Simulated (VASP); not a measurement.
**LaHg3 under changes of volume**

One of the cells (30.818 Å³/atom); the others are scaled copies at fixed shape and fractional positions:

```
Hg La
1.0
     4.06717    0.00000    0.00000
    -2.03359    3.52227    0.00000
     0.00000    0.00000    8.60495
Hg La
3 1
Direct
  0.33333 0.66667 0.23327
  0.33333 0.66667 0.76674
  0.00000 0.00000 0.00000
  0.00000 0.00000 0.50000
```

The cell comes from a database or a generator and needn't be the stable form of this composition.

| Item | Value |
| --- | --- |
| Program | VASP 6.6.1 |
| Functional | PBE |
| Potentials or basis | VASP PAW PBE potentials, release 64 (Hg, La) |
| Cutoff | 520 eV |
| k mesh | 8 × 8 × 3 |
| Occupations | fermi-dirac, width 0.05 eV |
| Spin | no spin polarisation |

```csv
volume (Å³/atom),energy over the lowest point (meV/atom),pressure (GPa),largest force (eV/Å)
28.401,12.37,2.6,0.079
29.005,?,?,?
29.609,0.00,0.7,0.010
30.818,0.51,-0.8,0.055
31.422,4.64,-1.4,0.085
32.027,10.94,-2.0,0.113
```

Task: What does the run at 29.005 Å³/atom give?

Result: Energy over the lowest point 4.36 meV/atom; pressure 1.6 GPa; largest force 0.044 eV/Å.

Worked out: A Birch-Murnaghan fit of order 3 (a polynomial in V^(-2/3)) to the other rows has its minimum at 30.15 Å³/atom with B0 = V·E''(V) = 38 GPa and B' = 5.5 at fixed shape and positions, which overstates the stiffness. It gives 4.36 meV/atom at 29.005 Å³/atom, against the run's 4.36, and -dE/dV = 1.6 GPa, against 1.6.

Energies are extrapolated to zero smearing.

Time and hardware: 6 timed runs behind this (PBE equation of state; inputs of 4 atoms) took 79 to 89 s of wall time each (median 84 s), on one MPI rank of Intel Xeon Platinum 8375C (Ice Lake). Launch command: `mpirun -np 1 vasp_std > vasp.out`. The hosts were shared, so the times are rough.
